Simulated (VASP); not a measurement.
# SmCoAsO (P4/nmm) in VASP: reference runs

How does SmCoAsO come out in PBE? The cell is run as given.

Everything below comes from runs of VASP 6.6.1. Logs are shortened: lines on timing, memory, paths and dates and some standing lists are left out, and cuts for length are marked.

**1. Starting point**

Symmetry: P4/nmm, No. 129, tetragonal system. Conventional cell: a = 4.018 Å, b = 4.018 Å, c = 7.986 Å, α = 90.00°, β = 90.00°, γ = 90.00°. Sm (site symmetry 4mm) is surrounded by 4 O at 2.31 Å. As (site symmetry 4mm) has 4 Co at 2.30 Å as nearest neighbours. Co (site symmetry -4m2) has 4 As at 2.30 Å as nearest neighbours. O (site symmetry -4m2) has 4 Sm at 2.31 Å as nearest neighbours.

The cell is a database's computed one.

**2. Single point, PBE, collinear spin, ferromagnetic start**

Input file INCAR:

```
SYSTEM = SmCoAsO
PREC = Accurate
ENCUT = 520
EDIFF = 1E-7
ISMEAR = -1
SIGMA = 0.05
LREAL = .False.
LASPH = .True.
NELM = 150
ALGO = Normal
ISIF = 2
LWAVE = .False.
LCHARG = .False.
ISPIN = 2
MAGMOM = 5 5 0 0 2 2 0 0
LORBIT = 11
LMAXMIX = 6
GGA = PE
NBANDS = 50
```

Input file KPOINTS:

```
Automatic mesh
0
Gamma
  7 7 4
  0 0 0
```

Input file POSCAR:

```
SmCoAsO
1.0
    4.0178960000      0.0000000000      0.0000000000
    0.0000000000      4.0178960000      0.0000000000
    0.0000000000      0.0000000000      7.9859170000
Sm As Co O
2 2 2 2
Direct
    0.5000000000      0.0000000000      0.1428530000
    0.0000000000      0.5000000000      0.8571470000
    0.5000000000      0.0000000000      0.6398150000
    0.0000000000      0.5000000000      0.3601850000
    0.5000000000      0.5000000000      0.5000000000
    0.0000000000      0.0000000000      0.5000000000
    0.5000000000      0.5000000000      0.0000000000
    0.0000000000      0.0000000000      0.0000000000
```

Potentials or basis: VASP PAW PBE potentials, release 64 (Sm, As, Co, O).

Started as:

```
> cat potpaw_PBE.64/Sm/POTCAR potpaw_PBE.64/As/POTCAR potpaw_PBE.64/Co/POTCAR potpaw_PBE.64/O/POTCAR > POTCAR
> mpirun -np 1 vasp_std > vasp.out
```

OUTCAR:

```text
SYSTEM = SmCoAsO
   PREC = Accurate
   ENCUT = 520
   EDIFF = 1E-7
   ISMEAR = -1
   LREAL = .False.
   LASPH = .True.
   NELM = 150
   ISIF = 2
   ISPIN = 2
   LORBIT = 11
   GGA = PE

 ion  position               nearest neighbor table
   1  0.500  0.000  0.143-   7 2.31   8 2.31   7 2.31   8 2.31
   2  0.000  0.500  0.857-   7 2.31   8 2.31   8 2.31   7 2.31
   3  0.500  0.000  0.640-   5 2.30   6 2.30   5 2.30   6 2.30
   4  0.000  0.500  0.360-   5 2.30   6 2.30   6 2.30   5 2.30
   5  0.500  0.500  0.500-   3 2.30   4 2.30   3 2.30   4 2.30   6 2.84   6 2.84   6 2.84   6 2.84

   6  0.000  0.000  0.500-   3 2.30   4 2.30   4 2.30   3 2.30   5 2.84   5 2.84   5 2.84   5 2.84

   7  0.500  0.500  0.000-   1 2.31   2 2.31   1 2.31   2 2.31
   8  0.000  0.000  0.000-   1 2.31   2 2.31   2 2.31   1 2.31

  LATTYP: Found a simple tetragonal cell.
 ALAT       =     4.0178960000
 C/A-ratio  =     1.9875867867

  Lattice vectors:

 A1 = (   4.0178960000,   0.0000000000,   0.0000000000)
 A2 = (   0.0000000000,   4.0178960000,   0.0000000000)
 A3 = (   0.0000000000,   0.0000000000,   7.9859170000)

Analysis of symmetry for initial positions (statically):
=====================================================================
 Subroutine PRICEL returns:
 Original cell was already a primitive cell.

 Routine SETGRP: Setting up the symmetry group for a
 simple tetragonal supercell.

 Subroutine GETGRP returns: Found 16 space group operations
 (whereof  8 operations were pure point group operations)
 out of a pool of 16 trial point group operations.

The static configuration has the point symmetry D_2d.
 The point group associated with its full space group is D_4h.

Analysis of symmetry for dynamics (positions and initial velocities):
=====================================================================
 Subroutine PRICEL returns:
 Original cell was already a primitive cell.

 Routine SETGRP: Setting up the symmetry group for a
 simple tetragonal supercell.

 Subroutine GETGRP returns: Found 16 space group operations
 (whereof  8 operations were pure point group operations)
 out of a pool of 16 trial point group operations.

The dynamic configuration has the point symmetry D_2d.
 The point group associated with its full space group is D_4h.

Analysis of structural, dynamic, and magnetic symmetry:
=====================================================================
 Subroutine PRICEL returns:
 Original cell was already a primitive cell.

 Routine SETGRP: Setting up the symmetry group for a
 simple tetragonal supercell.

 Subroutine GETGRP returns: Found 16 space group operations
 (whereof  8 operations were pure point group operations)
 out of a pool of 16 trial point group operations.

The overall configuration has the point symmetry D_2d.
 The point group associated with its full space group is D_4h.

 Subroutine INISYM returns: Found 16 space group operations
 (whereof  8 operations are pure point group operations),
 and found     1 'primitive' translations

----------------------------------------------------------------------------------------

                                     Primitive cell

  volume of cell :     128.9206

  direct lattice vectors                    reciprocal lattice vectors
     4.017896000  0.000000000  0.000000000     0.248886482  0.000000000  0.000000000
     0.000000000  4.017896000  0.000000000     0.000000000  0.248886482  0.000000000
     0.000000000  0.000000000  7.985917000     0.000000000  0.000000000  0.125220435

  length of vectors
     4.017896000  4.017896000  7.985917000     0.248886482  0.248886482  0.125220435

  position of ions in fractional coordinates (direct lattice)
     0.500000000  0.000000000  0.142853000
     0.000000000  0.500000000  0.857147000
     0.500000000  0.000000000  0.639815000
     0.000000000  0.500000000  0.360185000
     0.500000000  0.500000000  0.500000000
     0.000000000  0.000000000  0.500000000
     0.500000000  0.500000000  0.000000000
     0.000000000  0.000000000  0.000000000

  ion indices of the primitive-cell ions
   primitive index   ion index
                 1           1
                 2           2
                 3           3
                 4           4
                 5           5
                 6           6
                 7           7
                 8           8

----------------------------------------------------------------------------------------

 KPOINTS: Automatic mesh

Automatic generation of k-mesh.
 Grid dimensions read from file:
 generate k-points for:    7    7    4

 Generating k-lattice:

  Cartesian coordinates                     Fractional coordinates (reciprocal lattice)
     0.035555212  0.000000000  0.000000000     0.142857143  0.000000000  0.000000000
     0.000000000  0.035555212  0.000000000     0.000000000  0.142857143  0.000000000
     0.000000000  0.000000000  0.031305109     0.000000000  0.000000000  0.250000000

  Length of vectors
     0.035555212  0.035555212  0.031305109

  Shift w.r.t. Gamma in fractional coordinates (k-lattice)
     0.000000000  0.000000000  0.000000000

 Subroutine IBZKPT returns following result:
 ===========================================

 Found     30 irreducible k-points:

 Following reciprocal coordinates:
            Coordinates               Weight
  0.000000  0.000000  0.000000      1.000000
  0.142857  0.000000  0.000000      4.000000
  0.285714  0.000000  0.000000      4.000000
  0.428571  0.000000  0.000000      4.000000
  0.142857  0.142857  0.000000      4.000000
  0.285714  0.142857  0.000000      8.000000
[... 16 lines left out ...]
  0.285714  0.000000  0.500000      4.000000
  0.428571  0.000000  0.500000      4.000000
 [... further k-points ...]
   k-points           NKPTS =     30   k-points in BZ     NKDIM =     30   number of bands    NBANDS=     50
   number of dos      NEDOS =    301   number of ions     NIONS =      8
   total plane-waves  NPLWV =  54000
   dimension x,y,z NGX =    30 NGY =   30 NGZ =   60
   dimension x,y,z NGXF=    60 NGYF=   60 NGZF=  120
   ions per type =               2   2   2   2
   NGX,Y,Z   is equivalent  to a cutoff of  12.41, 12.41, 12.49 a.u.
   NGXF,Y,Z  is equivalent  to a cutoff of  24.83, 24.83, 24.98 a.u.
 SYSTEM =  SmCoAsO
   PREC   = accura    normal or accurate (medium, high low for compatibility)
   ISTART =      0    job   : 0-new  1-cont  2-samecut
   ICHARG =      2    charge: 1-file 2-atom 10-const
   ISPIN  =      2    spin polarized calculation?
   LNONCOLLINEAR =      F non collinear calculations
   LSORBIT =      F    spin-orbit coupling
   LASPH  =      T    aspherical Exc in radial PAW
   ENCUT  =  520.0 eV  38.22 Ry    6.18 a.u.   7.47  7.47 14.85*2*pi/ulx,y,z
   NELM   =    150;   NELMIN=  2; NELMDL= -5     # of ELM steps
   EDIFF  = 0.1E-06   stopping-criterion for ELM
   LREAL  =      F    real-space projection
   EDIFFG = 0.1E-05   stopping-criterion for IOM
   NSW    =      0    number of steps for IOM
   IBRION =     -1    ionic relax: 0-MD 1-quasi-New 2-CG
   NFREE  =      0    steps in history (QN), initial steepest desc. (CG)
   ISIF   =      2    stress and relaxation
   ISYM   =      2    0-nonsym 1-usesym 2-fastsym
   POTIM  = 0.5000    time-step for ionic-motion
   TEBEG  =    0.0;   TEEND  =   0.0 temperature during run
   PSTRESS=    0.0 pullay stress
   NELECT =      72.0000    total number of electrons
   NUPDOWN=      -1.0000    fix difference up-down
   EMIN   =  10.00;   EMAX   =-10.00  energy-range for DOS
   EFERMI =   0.00;   METHOD = LEGACY
   ISMEAR =    -1;   SIGMA  =   0.05  broadening in eV -4-tet -1-fermi 0-gaus
   EFERMI_NEDOS =   21; number of points for ismear=-14 and -15
   IALGO  =     38    algorithm
   IMIX   =      4    mixing-type and parameters
     AMIX     =   0.40;   BMIX     =  1.00
     AMIX_MAG =   1.60;   BMIX_MAG =  1.00
  volume/ion in A,a.u.               =      16.12       108.75
  Fermi-wavevector in a.u.,A,eV,Ry     =   1.348171  2.547674 24.729469  1.817565
  Thomas-Fermi vector in A             =   2.475862
   LORBIT       =     11    0 simple, 1 ext, 2 COOP (PROOUT), +10 PAW based schemes
   GGA     = PE    functional components
   LHFCALC =     F    Hartree Fock is set to
   AEXX    =    0.0000 exact exchange contribution
   IVDW    =     0    specifies the selected vdW correction
   LEPSILON=     F    determine dielectric tensor
   LRPA    =     F    only Hartree local field effects (RPA)
 spin polarized calculation
  energy-cutoff  :      520.00
  volume of cell :      128.92
 maximum number of plane-waves:      3510
 NGX is ok and might be reduce to    30
   NGX = 15   NGY = 15   NGZ = 29

 number of electron      71.9999976 magnetization      10.0077943

 number of electron      71.9999977 magnetization       9.7544316

 Free energy of the ion-electron system (eV)
  ---------------------------------------------------
  ext. energy  EPLUGINS =         0.00000000
  ---------------------------------------------------
  free energy    TOTEN  =       -65.37107012 eV

  energy without entropy =      -65.24011644  energy(sigma->0) =      -65.30559328

 E-fermi :   5.4282     XC(G=0): -11.1557

 val. band max:        5.4272366223   @ k =   0.4286   0.0000   0.2500
 cond. band min:       5.4288573527   @ k =   0.2857   0.0000   0.0000
 fundamental gap:      0.0016207305
 Fermi energy:         5.4282288969

 spin component 1

 k-point     1 :       0.0000    0.0000    0.0000
  band No.  band energies     occupation
      1     -34.0676      1.00000
      2     -33.9797      1.00000
      3     -14.9031      1.00000
      4     -13.6687      1.00000
      5     -13.6687      1.00000
      6     -13.4402      1.00000
[... 40 lines left out ...]
     47       7.9382      0.00000
     48       7.9382      0.00000
[... 1171 lines left out ...]
     47       7.0449      0.00000
     48       7.0930      0.00000

 [... further k-points ...]

 spin component 2

 k-point     1 :       0.0000    0.0000    0.0000
  band No.  band energies     occupation
      1     -31.6857      1.00000
      2     -31.5705      1.00000
      3     -14.0928      1.00000
      4     -12.1248      1.00000
      5     -12.0117      1.00000
      6     -12.0117      1.00000
[... 40 lines left out ...]
     47       9.1874      0.00000
     48       9.2672      0.00000
[... 1171 lines left out ...]
     47       9.2231      0.00000
     48       9.2555      0.00000

 [... further k-points ...]

 [bands above 48 left out]

------------------------ aborting loop because EDIFF is reached ----------------------------------------

  FORCE on cell =-STRESS in cart. coord.  units (eV):
  Direction    XX          YY          ZZ          XY          YZ          ZX
  --------------------------------------------------------------------------------------
  -------------------------------------------------------------------------------------
  Total        0.6114391      0.6114391      3.3518828      0.0000000      0.0000000      0.0000000
  in kB        7.5987406      7.5987406     41.6559677      0.0000000      0.0000000      0.0000000
  external PRESSURE =      18.9511497 kB  Pullay stress =       0.0000000 kB

 VOLUME and BASIS-vectors are now :
 -----------------------------------------------------------------------------
  energy-cutoff  :      520.00
  volume of cell :      128.92
      direct lattice vectors                 reciprocal lattice vectors
     4.017896000  0.000000000  0.000000000     0.248886482  0.000000000  0.000000000
     0.000000000  4.017896000  0.000000000     0.000000000  0.248886482  0.000000000
     0.000000000  0.000000000  7.985917000     0.000000000  0.000000000  0.125220435

 POSITION                                       TOTAL-FORCE (eV/Angst)
 -----------------------------------------------------------------------------------
      2.00895      0.00000      1.14081        -0.000000      0.000000     -0.327550
      0.00000      2.00895      6.84510         0.000000      0.000000      0.327550
      2.00895      0.00000      5.10951        -0.000000      0.000000      0.635439
      0.00000      2.00895      2.87641         0.000000      0.000000     -0.635439
      2.00895      2.00895      3.99296         0.000000      0.000000     -0.000000
      0.00000      0.00000      3.99296        -0.000000      0.000000     -0.000000
      2.00895      2.00895      0.00000         0.000000     -0.000000     -0.000000
      0.00000      0.00000      0.00000         0.000000      0.000000     -0.000000
 -----------------------------------------------------------------------------------
    total drift:                                0.000000      0.000000     -0.000000

  FREE ENERGIE OF THE ION-ELECTRON SYSTEM (eV)
  ---------------------------------------------------
  free  energy   TOTEN  =       -65.3710701219 eV

  energy  without entropy=      -65.2401164360  energy(sigma->0) =      -65.30559328

 total charge

# of ion       s       p       d       f       tot
--------------------------------------------------
    1        2.029   5.680   0.515   5.342  13.566
    2        2.029   5.680   0.515   5.342  13.566
    3        1.222   1.555   0.083   0.000   2.859
    4        1.222   1.555   0.083   0.000   2.859
    5        0.432   0.478   7.484   0.000   8.395
    6        0.432   0.478   7.484   0.000   8.395
    7        1.568   3.455   0.000   0.000   5.023
    8        1.568   3.455   0.000   0.000   5.023
--------------------------------------------------
tot         10.502  22.336  16.164  10.684  59.686

 magnetization (x)

# of ion       s       p       d       f       tot
--------------------------------------------------
    1       -0.018  -0.093   0.062   5.194   5.145
    2       -0.018  -0.093   0.062   5.194   5.145
    3       -0.005  -0.010   0.005   0.000  -0.010
    4       -0.005  -0.010   0.005   0.000  -0.010
    5       -0.014   0.004  -0.416   0.000  -0.426
    6       -0.014   0.004  -0.416   0.000  -0.426
    7       -0.004  -0.098   0.000   0.000  -0.102
    8       -0.004  -0.098   0.000   0.000  -0.102
--------------------------------------------------
tot         -0.083  -0.392  -0.699  10.388   9.214
```

It took 54 min on 1 thread of Intel Xeon Platinum 8488C (Sapphire Rapids), shared host; peak memory 0.51 GiB.

Results:

| Item | Value |
| --- | --- |
| Free energy | -65.3711 eV |
| Pressure | 1.9 GPa |
| Largest force | 0.635 eV/Å |
| Band gap on the k mesh | none (metal or under the smearing width) |
| Net moment | 9.75 μB per cell |
| Site moments | Sm +5.14; As -0.01; Co -0.43; O -0.10 μB |
| Valence electrons inside the program's atomic spheres | Sm 13.57; As 2.86; Co 8.39; O 5.02 |

Forces on the atoms (eV/Å):
```
Sm   0.000  0.000 -0.328
Sm   0.000  0.000  0.328
As   0.000  0.000  0.635
As   0.000  0.000 -0.635
Co   0.000  0.000  0.000
Co   0.000  0.000  0.000
O    0.000  0.000  0.000
O    0.000  0.000  0.000
```

Stress tensor (GPa, compression positive):
```
0.76 0.00 0.00
0.00 0.76 0.00
0.00 0.00 4.17
```

Caveat: the magnetic or orbital state may not be the lowest; spin-orbit coupling is left out, which moves the levels of the heavy elements; without U or exact exchange the f levels are misplaced, which can close gaps and shift moments and volumes. With open d or f shells a metallic result of PBE can be an artefact of self-interaction; +U or a hybrid may open a gap.
